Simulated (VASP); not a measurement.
Set up this calculation in VASP 6.6.1, as the native input.

```
Task                   : single point
Functional             : PBEsol
Potentials or basis    : VASP PAW PBE potentials, release 64 (Ni, Pt, F)
Cutoff                 : 520 eV
k mesh                 : 5 × 5 × 5
Occupations            : gaussian, width 0.05 eV
Spin                   : collinear spin, ferromagnetic start
Starting moments       : [1.93, 0.04, 0.02, 0.02, 0.02, 0.02, 0.02, 0.02] μB
Hubbard terms          : Ni d U = 8.0 eV, Pt d U = 8.0 eV
Dipole correction      : no
Further INCAR settings : ALGO = Normal; EDIFF = 1e-06; NBANDS = 45
```

The structure of NiPtF6 lies in POSCAR:

```
NiPtF6
1.0
    2.4650012600      1.4231691400      4.5600004200
   -2.4650012600      1.4231691400      4.5600004200
    0.0000000000     -2.8463382800      4.5600004200
Ni Pt F
1 1 6
Direct
    0.5000000000      0.5000000000      0.5000000000
    0.0000000000      0.0000000000      0.0000000000
    0.1180000000      0.3730000000      0.7580000000
    0.3730000000      0.7580000000      0.1180000000
    0.7580000000      0.1180000000      0.3730000000
    0.8820000000      0.6270000000      0.2420000000
    0.6270000000      0.2420000000      0.8820000000
    0.2420000000      0.8820000000      0.6270000000
```

These files were run (other wordings do the same):

INCAR

```
SYSTEM = NiPtF6
PREC = Accurate ; ENCUT = 520
EDIFF = 1E-6 ; ISMEAR = 0
SIGMA = 0.05 ; LREAL = .FALSE.
LASPH = .TRUE. ; NELM = 150
ALGO = Normal ; ISIF = 2
LWAVE = .FALSE. ; LCHARG = .FALSE.
ISPIN = 2 ; MAGMOM = 1.93 0.04 0.02 0.02 0.02 0.02 0.02 0.02
LORBIT = 11 ; LMAXMIX = 4
LDAU = .TRUE. ; LDAUTYPE = 2
LDAUL = 2 2 -1 ; LDAUU = 8 8 0
LDAUJ = 0 0 0 ; LDAUPRINT = 1
GGA = PS ; NBANDS = 45
```

KPOINTS

```
Automatic mesh
0
G
  5 5 5
  0 0 0
```

Potentials or basis: VASP PAW PBE potentials, release 64 (Ni, Pt, F).

Launch:

```console
$ cat potpaw_PBE.64/Ni/POTCAR potpaw_PBE.64/Pt/POTCAR potpaw_PBE.64/F/POTCAR > POTCAR
$ mpirun -np 1 vasp_std > vasp.out
```

It gave:

The pressure is 1.3 GPa. The largest force is 0.271 eV/Å, the band gap on the k mesh is 3.83 eV and the net moment is 2.00 μB per cell. The site moments are Ni +1.92; Pt +0.04; F +0.01 μB and the valence electrons inside the program's atomic spheres are Ni 8.97; Pt 9.87; F 6.08.

Caveat: the PAW data sets were made with another functional, which shifts forces and pressure a little; spin-orbit coupling is left out, which moves the levels of the heavy elements; a cell with one magnetic atom can't hold antiferromagnetic order, which such compounds often take.

Wall time 3.5 min on 1 thread of Intel(R) Xeon(R) 6975P-C (Granite Rapids), with other jobs on the host, peak memory 0.38 GiB.
